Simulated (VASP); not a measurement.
# Na3BiO3 (I-43m) in VASP: electric field gradients with r2SCAN

Aim: the electric field gradients of Na3BiO3 with r2SCAN.

All numbers are computed with VASP 6.6.1; they aren't measurements. Logs are shortened: lines on timing, memory, paths and dates and some standing lists are left out, and cuts for length are marked.

### Step 1. The cell of the first run

Symmetry: I-43m, No. 217, cubic system. The conventional cell has a = 9.593 Å, b = 9.593 Å, c = 9.593 Å, α = 90.00°, β = 90.00°, γ = 90.00°. Na (site symmetry m) has 5 O at 2.31 to 2.45 Å and 2 Na at 3.02 Å within 3.1 Å. Bi (site symmetry 3m) has 3 O at 2.08 Å within 2.7 Å. Within 2.7 Å of O (site symmetry m) lie 1 Bi at 2.08 Å and 5 Na at 2.31 to 2.45 Å.

### Step 2. Electric field gradients, r2SCAN

The input, POSCAR:

```
Na3BiO3
1.0
   -4.7963406556      4.7963406556      4.7963406556
    4.7963406556     -4.7963406556      4.7963406556
    4.7963406556      4.7963406556     -4.7963406556
Na Bi O
12 4 12
Direct
    0.2464840100      0.7212087400      0.7212087400
    0.7212087400      0.7212087400      0.2464840100
    0.7212087400      0.2464840100      0.7212087400
    0.0000000000      0.5252752700      0.2787912600
    0.0000000000      0.2787912600      0.5252752700
    0.7535159900      0.4747247300      0.4747247300
    0.4747247300      0.4747247300      0.7535159900
    0.5252752700      0.2787912600      0.0000000000
    0.2787912600      0.0000000000      0.5252752700
    0.5252752700      0.0000000000      0.2787912600
    0.4747247300      0.7535159900      0.4747247300
    0.2787912600      0.5252752700      0.0000000000
    0.0000000000      0.7164362300      0.0000000000
    0.0000000000      0.0000000000      0.7164362300
    0.2835637700      0.2835637700      0.2835637700
    0.7164362300      0.0000000000      0.0000000000
    0.4855904300      0.2564525100      0.4855904300
    0.2564525100      0.4855904300      0.4855904300
    0.4855904300      0.4855904300      0.2564525100
    0.5144095700      0.7708620800      0.0000000000
    0.7708620800      0.0000000000      0.5144095700
    0.5144095700      0.0000000000      0.7708620800
    0.2291379200      0.7435474900      0.2291379200
    0.7708620800      0.5144095700      0.0000000000
    0.0000000000      0.5144095700      0.7708620800
    0.2291379200      0.2291379200      0.7435474900
    0.7435474900      0.2291379200      0.2291379200
    0.0000000000      0.7708620800      0.5144095700
```

The input, INCAR.step1:

```
SYSTEM = Na3BiO3
PREC = Accurate
ENCUT = 520
ISMEAR = -1
SIGMA = 0.02
LREAL = Auto
LASPH = .TRUE.
NELM = 100
NBANDS = 128
GGA = PE
ALGO = Normal
EDIFF = 1E-4
LWAVE = .TRUE.
LCHARG = .FALSE.
```

The input, INCAR.step2:

```
SYSTEM = Na3BiO3
PREC = Accurate
ENCUT = 520
EDIFF = 1E-8
ISMEAR = -1
SIGMA = 0.02
LREAL = Auto
LASPH = .TRUE.
NELM = 100
ALGO = Normal
ISIF = 2
LWAVE = .FALSE.
LCHARG = .FALSE.
METAGGA = R2SCAN
LMIXTAU = .TRUE.
LEFG = .TRUE.
NBANDS = 128
ISTART = 1
```

The input, KPOINTS:

```
Automatic mesh
0
G
  4 4 4
  0 0 0
```

Potentials or basis: VASP PAW PBE potentials, release 64 (Na_pv, Bi_d, O).

Run with:

```
cat potpaw_PBE.64/Na_pv/POTCAR potpaw_PBE.64/Bi_d/POTCAR potpaw_PBE.64/O/POTCAR > POTCAR
cp INCAR.step1 INCAR
mpirun -np 1 vasp_std > vasp.out
cp INCAR.step2 INCAR
mpirun -np 1 vasp_std > vasp.out
```

OUTCAR:

```text
SYSTEM = Na3BiO3
   PREC = Accurate
   ENCUT = 520
   EDIFF = 1E-8
   ISMEAR = -1
   LREAL = Auto
   LASPH = .TRUE.
   NELM = 100
   ISIF = 2
   METAGGA = R2SCAN
   ISTART = 1

 ion  position               nearest neighbor table
   1  0.246  0.721  0.721-  18 2.31  16 3.22
   2  0.721  0.721  0.246-  19 2.31  14 3.22
   3  0.721  0.246  0.721-  17 2.31  13 3.22
   4  0.000  0.525  0.279-  28 2.31  13 3.22
   5  0.000  0.279  0.525-  25 2.31  14 3.22
   6  0.754  0.475  0.475-  27 2.31  15 3.22
   7  0.475  0.475  0.754-  26 2.31  15 3.22
   8  0.525  0.279  0.000-  24 2.31  16 3.22
   9  0.279  0.000  0.525-  22 2.31  14 3.22
  10  0.525  0.000  0.279-  21 2.31  16 3.22
  11  0.475  0.754  0.475-  23 2.31  15 3.22
  12  0.279  0.525  0.000-  20 2.31  13 3.22
  13  0.000  0.716  0.000-  23 2.08  24 2.08  25 2.08   3 3.22   4 3.22  12 3.22  15 3.85  14 3.85
                            16 3.85
  14  0.000  0.000  0.716-  21 2.08  26 2.08  28 2.08   2 3.22   5 3.22   9 3.22  15 3.85  13 3.85
                            16 3.85
  15  0.284  0.284  0.284-  17 2.08  18 2.08  19 2.08   6 3.22   7 3.22  11 3.22  14 3.85  13 3.85
                            16 3.85
  16  0.716  0.000  0.000-  20 2.08  22 2.08  27 2.08   1 3.22   8 3.22  10 3.22  15 3.85  13 3.85
                            14 3.85
  17  0.486  0.256  0.486-  15 2.08   3 2.31
  18  0.256  0.486  0.486-  15 2.08   1 2.31
  19  0.486  0.486  0.256-  15 2.08   2 2.31
  20  0.514  0.771  0.000-  16 2.08  12 2.31
  21  0.771  0.000  0.514-  14 2.08  10 2.31
  22  0.514  0.000  0.771-  16 2.08   9 2.31
  23  0.229  0.744  0.229-  13 2.08  11 2.31
  24  0.771  0.514  0.000-  13 2.08   8 2.31
  25  0.000  0.514  0.771-  13 2.08   5 2.31
  26  0.229  0.229  0.744-  14 2.08   7 2.31
  27  0.744  0.229  0.229-  16 2.08   6 2.31
  28  0.000  0.771  0.514-  14 2.08   4 2.31

  LATTYP: Found a body centered cubic cell.
 ALAT       =     9.5926813112

  Lattice vectors:

 A1 = (  -4.7963406556,   4.7963406556,   4.7963406556)
 A2 = (   4.7963406556,  -4.7963406556,   4.7963406556)
 A3 = (   4.7963406556,   4.7963406556,  -4.7963406556)

Analysis of symmetry for initial positions (statically):
=====================================================================
 Subroutine PRICEL returns:
 Original cell was already a primitive cell.

 Routine SETGRP: Setting up the symmetry group for a
 body centered cubic supercell.

 Subroutine GETGRP returns: Found 24 space group operations
 (whereof 24 operations were pure point group operations)
 out of a pool of 48 trial point group operations.

The static configuration has the point symmetry T_d .

Analysis of symmetry for dynamics (positions and initial velocities):
=====================================================================
 Subroutine PRICEL returns:
 Original cell was already a primitive cell.

 Routine SETGRP: Setting up the symmetry group for a
 body centered cubic supercell.

 Subroutine GETGRP returns: Found 24 space group operations
 (whereof 24 operations were pure point group operations)
 out of a pool of 48 trial point group operations.

The dynamic configuration has the point symmetry T_d .

 Subroutine INISYM returns: Found 24 space group operations
 (whereof 24 operations are pure point group operations),
 and found     1 'primitive' translations

----------------------------------------------------------------------------------------

                                     Primitive cell

  volume of cell :     441.3570

  direct lattice vectors                    reciprocal lattice vectors
    -4.796340656  4.796340656  4.796340656     0.000000000  0.104246140  0.104246140
     4.796340656 -4.796340656  4.796340656     0.104246140  0.000000000  0.104246140
     4.796340656  4.796340656 -4.796340656     0.104246140  0.104246140  0.000000000

  length of vectors
     8.307505706  8.307505706  8.307505706     0.147426305  0.147426305  0.147426305

  position of ions in fractional coordinates (direct lattice)
     0.246484010  0.721208740  0.721208740
     0.721208740  0.721208740  0.246484010
[... 103 lines left out ...]
   PREC   = accura    normal or accurate (medium, high low for compatibility)
   ISTART =      1    job   : 0-new  1-cont  2-samecut
   ICHARG =      0    charge: 1-file 2-atom 10-const
   ISPIN  =      1    spin polarized calculation?
   LNONCOLLINEAR =      F non collinear calculations
   LSORBIT =      F    spin-orbit coupling
   LASPH  =      T    aspherical Exc in radial PAW
   ENCUT  =  520.0 eV  38.22 Ry    6.18 a.u.  15.45 15.45 15.45*2*pi/ulx,y,z
   NELM   =    100;   NELMIN=  2; NELMDL=  0     # of ELM steps
   EDIFF  = 0.1E-07   stopping-criterion for ELM
   LREAL  =      T    real-space projection
   EDIFFG = 0.1E-06   stopping-criterion for IOM
   NSW    =      0    number of steps for IOM
   IBRION =     -1    ionic relax: 0-MD 1-quasi-New 2-CG
   NFREE  =      0    steps in history (QN), initial steepest desc. (CG)
   ISIF   =      2    stress and relaxation
   ISYM   =      2    0-nonsym 1-usesym 2-fastsym
   POTIM  = 0.5000    time-step for ionic-motion
   TEBEG  =    0.0;   TEEND  =   0.0 temperature during run
   PSTRESS=    0.0 pullay stress
   NELECT =     216.0000    total number of electrons
   NUPDOWN=      -1.0000    fix difference up-down
   EMIN   =  10.00;   EMAX   =-10.00  energy-range for DOS
   EFERMI =   0.00;   METHOD = LEGACY
   ISMEAR =    -1;   SIGMA  =   0.02  broadening in eV -4-tet -1-fermi 0-gaus
   EFERMI_NEDOS =   21; number of points for ismear=-14 and -15
   IALGO  =     38    algorithm
   IMIX   =      4    mixing-type and parameters
     AMIX     =   0.40;   BMIX     =  1.00
     AMIX_MAG =   1.60;   BMIX_MAG =  1.00
  volume/ion in A,a.u.               =      15.76       106.37
  Fermi-wavevector in a.u.,A,eV,Ry     =   1.290118  2.437969 22.645593  1.664404
  Thomas-Fermi vector in A             =   2.421969
   LORBIT       =      0    0 simple, 1 ext, 2 COOP (PROOUT), +10 PAW based schemes
   METAGGA = R2SCAN    functional components
   LHFCALC =     F    Hartree Fock is set to
   AEXX    =    0.0000 exact exchange contribution
   IVDW    =     0    specifies the selected vdW correction
   LEPSILON=     F    determine dielectric tensor
   LRPA    =     F    only Hartree local field effects (RPA)
 non-spin polarized calculation
  energy-cutoff  :      520.00
  volume of cell :      441.36
 maximum number of plane-waves:     11993
 NGX is ok and might be reduce to    64
   NGX = 31   NGY = 31   NGZ = 31

 number of electron     215.9999992 magnetization

 Free energy of the ion-electron system (eV)
  ---------------------------------------------------
  ext. energy  EPLUGINS =         0.00000000
  ---------------------------------------------------
  free energy    TOTEN  =      -392.72753486 eV

  energy without entropy =     -392.72753486  energy(sigma->0) =     -392.72753486

 E-fermi :   2.0955     XC(G=0):  -9.8175

 val. band max:        1.5966711762   @ k =   0.0000   0.0000   0.0000
 cond. band min:       4.9497969196   @ k =   0.5000   0.5000   0.5000
 fundamental gap:      3.3531257433
 Fermi energy:         2.0954925554

 k-point     1 :       0.0000    0.0000    0.0000
  band No.  band energies     occupation
      1     -20.7982      2.00000
      2     -20.7982      2.00000
      3     -20.7809      2.00000
      4     -20.7809      2.00000
      5     -20.7809      2.00000
      6     -20.7602      2.00000
[... 973 lines left out ...]
    119       8.1570      0.00000
    120       8.1571      0.00000
 [bands above 120 left out]

------------------------ aborting loop because EDIFF is reached ----------------------------------------

  FORCE on cell =-STRESS in cart. coord.  units (eV):
  Direction    XX          YY          ZZ          XY          YZ          ZX
  --------------------------------------------------------------------------------------
  -------------------------------------------------------------------------------------
  Total       -0.9063180     -0.9063180     -0.9063180      0.0000000      0.0000000      0.0000000
  in kB       -3.2900396     -3.2900396     -3.2900396      0.0000000      0.0000000      0.0000000
  external PRESSURE =      -3.2900396 kB  Pullay stress =       0.0000000 kB

 VOLUME and BASIS-vectors are now :
 -----------------------------------------------------------------------------
  energy-cutoff  :      520.00
  volume of cell :      441.36
      direct lattice vectors                 reciprocal lattice vectors
    -4.796340656  4.796340656  4.796340656     0.000000000  0.104246140  0.104246140
     4.796340656 -4.796340656  4.796340656     0.104246140  0.000000000  0.104246140
     4.796340656  4.796340656 -4.796340656     0.104246140  0.104246140  0.000000000

 POSITION                                       TOTAL-FORCE (eV/Angst)
 -----------------------------------------------------------------------------------
      5.73610      1.18222      1.18222        -0.004727     -0.022807     -0.022807
      1.18222      1.18222      5.73610        -0.022807     -0.022807     -0.004727
      1.18222      5.73610      1.18222        -0.022807     -0.004727     -0.022807
      3.85658     -1.18222      1.18222         0.004727      0.022807     -0.022807
      3.85658      1.18222     -1.18222         0.004727     -0.022807      0.022807
      0.93976      3.61412      3.61412        -0.004727      0.022807      0.022807
[... 20 lines left out ...]
     -1.36826      3.56631      3.56631        -0.147233     -0.019839     -0.019839
      6.16460     -1.23003      1.23003         0.147233     -0.019839      0.019839
 -----------------------------------------------------------------------------------
    total drift:                               -0.000197     -0.000197     -0.000206

  FREE ENERGIE OF THE ION-ELECTRON SYSTEM (eV)
  ---------------------------------------------------
  free  energy   TOTEN  =      -392.7275348584 eV

  energy  without entropy=     -392.7275348584  energy(sigma->0) =     -392.72753486

 Electric field gradients (V/A^2)
---------------------------------------------------------------------
 ion       V_xx      V_yy      V_zz      V_xy      V_xz      V_yz
---------------------------------------------------------------------
   1      11.049    -5.524    -5.524     1.951     1.951    -1.748
   2      -5.524    -5.524    11.049    -1.748     1.951     1.951
   3      -5.524    11.049    -5.524     1.951    -1.748     1.951
   4      11.051    -5.525    -5.526     1.948    -1.951     1.748
   5      11.051    -5.526    -5.525    -1.951     1.948     1.748
   6      11.049    -5.524    -5.524    -1.949    -1.949    -1.749
[... 20 lines left out ...]
  27      83.093   -41.546   -41.546     5.477     5.477     1.234
  28      83.093   -41.546   -41.547    -5.479     5.478    -1.235
---------------------------------------------------------------------

 Electric field gradients after diagonalization (V/A^2)
 (convention: |V_zz| > |V_xx| > |V_yy|)
----------------------------------------------------------------------
 ion       V_xx      V_yy      V_zz     asymmetry (V_yy - V_xx)/ V_zz
----------------------------------------------------------------------
   1      -7.679    -3.777    11.456       0.341
   2      -7.679    -3.777    11.456       0.341
   3      -7.679    -3.777    11.456       0.341
   4      -7.679    -3.778    11.457       0.341
   5      -7.679    -3.778    11.457       0.341
   6      -7.679    -3.775    11.454       0.341
[... 20 lines left out ...]
  27     -42.780   -40.797    83.577       0.024
  28     -42.781   -40.796    83.577       0.024
----------------------------------------------------------------------

           NMR quadrupolar parameters

 Cq : quadrupolar parameter    Cq=e*Q*V_zz/h
 eta: asymmetry parameters     (V_yy - V_xx)/ V_zz
 Q  : nuclear electric quadrupole moment in mb (millibarn)
----------------------------------------------------------------------
 ion       Cq(MHz)       eta       Q (mb)
----------------------------------------------------------------------
   1       0.028       0.341       1.000
   2       0.028       0.341       1.000
   3       0.028       0.341       1.000
   4       0.028       0.341       1.000
   5       0.028       0.341       1.000
   6       0.028       0.341       1.000
[... 20 lines left out ...]
  27       0.202       0.024       1.000
  28       0.202       0.024       1.000
----------------------------------------------------------------------
```

Wall time 38 min (1 thread of Intel Xeon Platinum 8488C (Sapphire Rapids), shared host); peak memory 0.81 GiB.

What came out:

```
Free energy            : -392.7275 eV
Pressure               : -0.3 GPa
Largest force          : 0.213 eV/Å
Band gap on the k mesh : 3.35 eV, indirect (least direct gap 3.41 eV)
```

Forces on the atoms (eV/Å):
```
Na  -0.005 -0.023 -0.023
Na  -0.023 -0.023 -0.005
Na  -0.023 -0.005 -0.023
Na   0.005  0.023 -0.023
Na   0.005 -0.023  0.023
Na  -0.005  0.023  0.023
Na   0.023  0.023 -0.005
Na   0.023 -0.023  0.005
Na  -0.023  0.005  0.023
Na   0.023  0.005 -0.023
Na   0.023 -0.005  0.023
Na  -0.023  0.023  0.005
Bi  -0.123  0.123 -0.123
Bi  -0.123 -0.123  0.123
Bi   0.123  0.123  0.123
Bi   0.123 -0.123 -0.123
O    0.020 -0.147  0.020
O   -0.147  0.020  0.020
O    0.020  0.020 -0.147
O    0.020 -0.020  0.147
O   -0.020  0.147  0.020
O    0.020  0.147 -0.020
O   -0.020 -0.147 -0.020
O   -0.020  0.020  0.147
O    0.147  0.020 -0.020
O   -0.020 -0.020 -0.147
O   -0.147 -0.020 -0.020
O    0.147 -0.020  0.020
```

Levels at points of the mesh, in eV from the valence-band top:
| k point | band 106 | band 107 | band 108 | band 109 | band 110 | band 111 |
| --- | --- | --- | --- | --- | --- | --- |
| (0.00, 0.00, 0.00) | 0.00 | 0.00 | 0.00 | 3.56 | 3.57 | 3.57 |
| (0.50, 0.00, 0.00) | -0.18 | -0.09 | -0.02 | 3.39 | 3.42 | 3.46 |
| (0.50, 0.50, 0.50) | -0.07 | -0.07 | -0.07 | 3.35 | 3.35 | 3.35 |

Electric field gradients, principal values (V/Å²):
```
 atom    least   middle  greatest (by size)
 1 Na   -3.777   -7.679              11.456
 2 Na   -3.777   -7.679              11.456
 3 Na   -3.777   -7.679              11.456
 4 Na   -3.778   -7.679              11.457
 5 Na   -3.778   -7.679              11.457
 6 Na   -3.775   -7.679              11.454
 7 Na   -3.775   -7.679              11.454
 8 Na   -3.778   -7.679              11.457
 9 Na   -3.778   -7.679              11.457
10 Na   -3.778   -7.679              11.457
11 Na   -3.775   -7.679              11.454
12 Na   -3.778   -7.679              11.457
13 Bi  213.898  213.901            -427.799
14 Bi  213.898  213.901            -427.799
15 Bi  213.900  213.900            -427.800
16 Bi  213.898  213.901            -427.799
 17 O  -40.796  -42.782              83.578
 18 O  -40.796  -42.782              83.578
 19 O  -40.796  -42.782              83.578
 20 O  -40.796  -42.781              83.577
 21 O  -40.796  -42.781              83.577
 22 O  -40.796  -42.781              83.577
 23 O  -40.797  -42.780              83.577
 24 O  -40.796  -42.781              83.577
 25 O  -40.796  -42.781              83.577
 26 O  -40.797  -42.780              83.577
 27 O  -40.797  -42.780              83.577
 28 O  -40.796  -42.781              83.577
```

Caveat: without QUAD_EFG the Cq values of the log hold for a quadrupole moment of 1 mb, not for the nuclei; the PAW data sets were made with another functional, which shifts forces and pressure a little; spin-orbit coupling is left out, which moves the levels of the heavy elements.
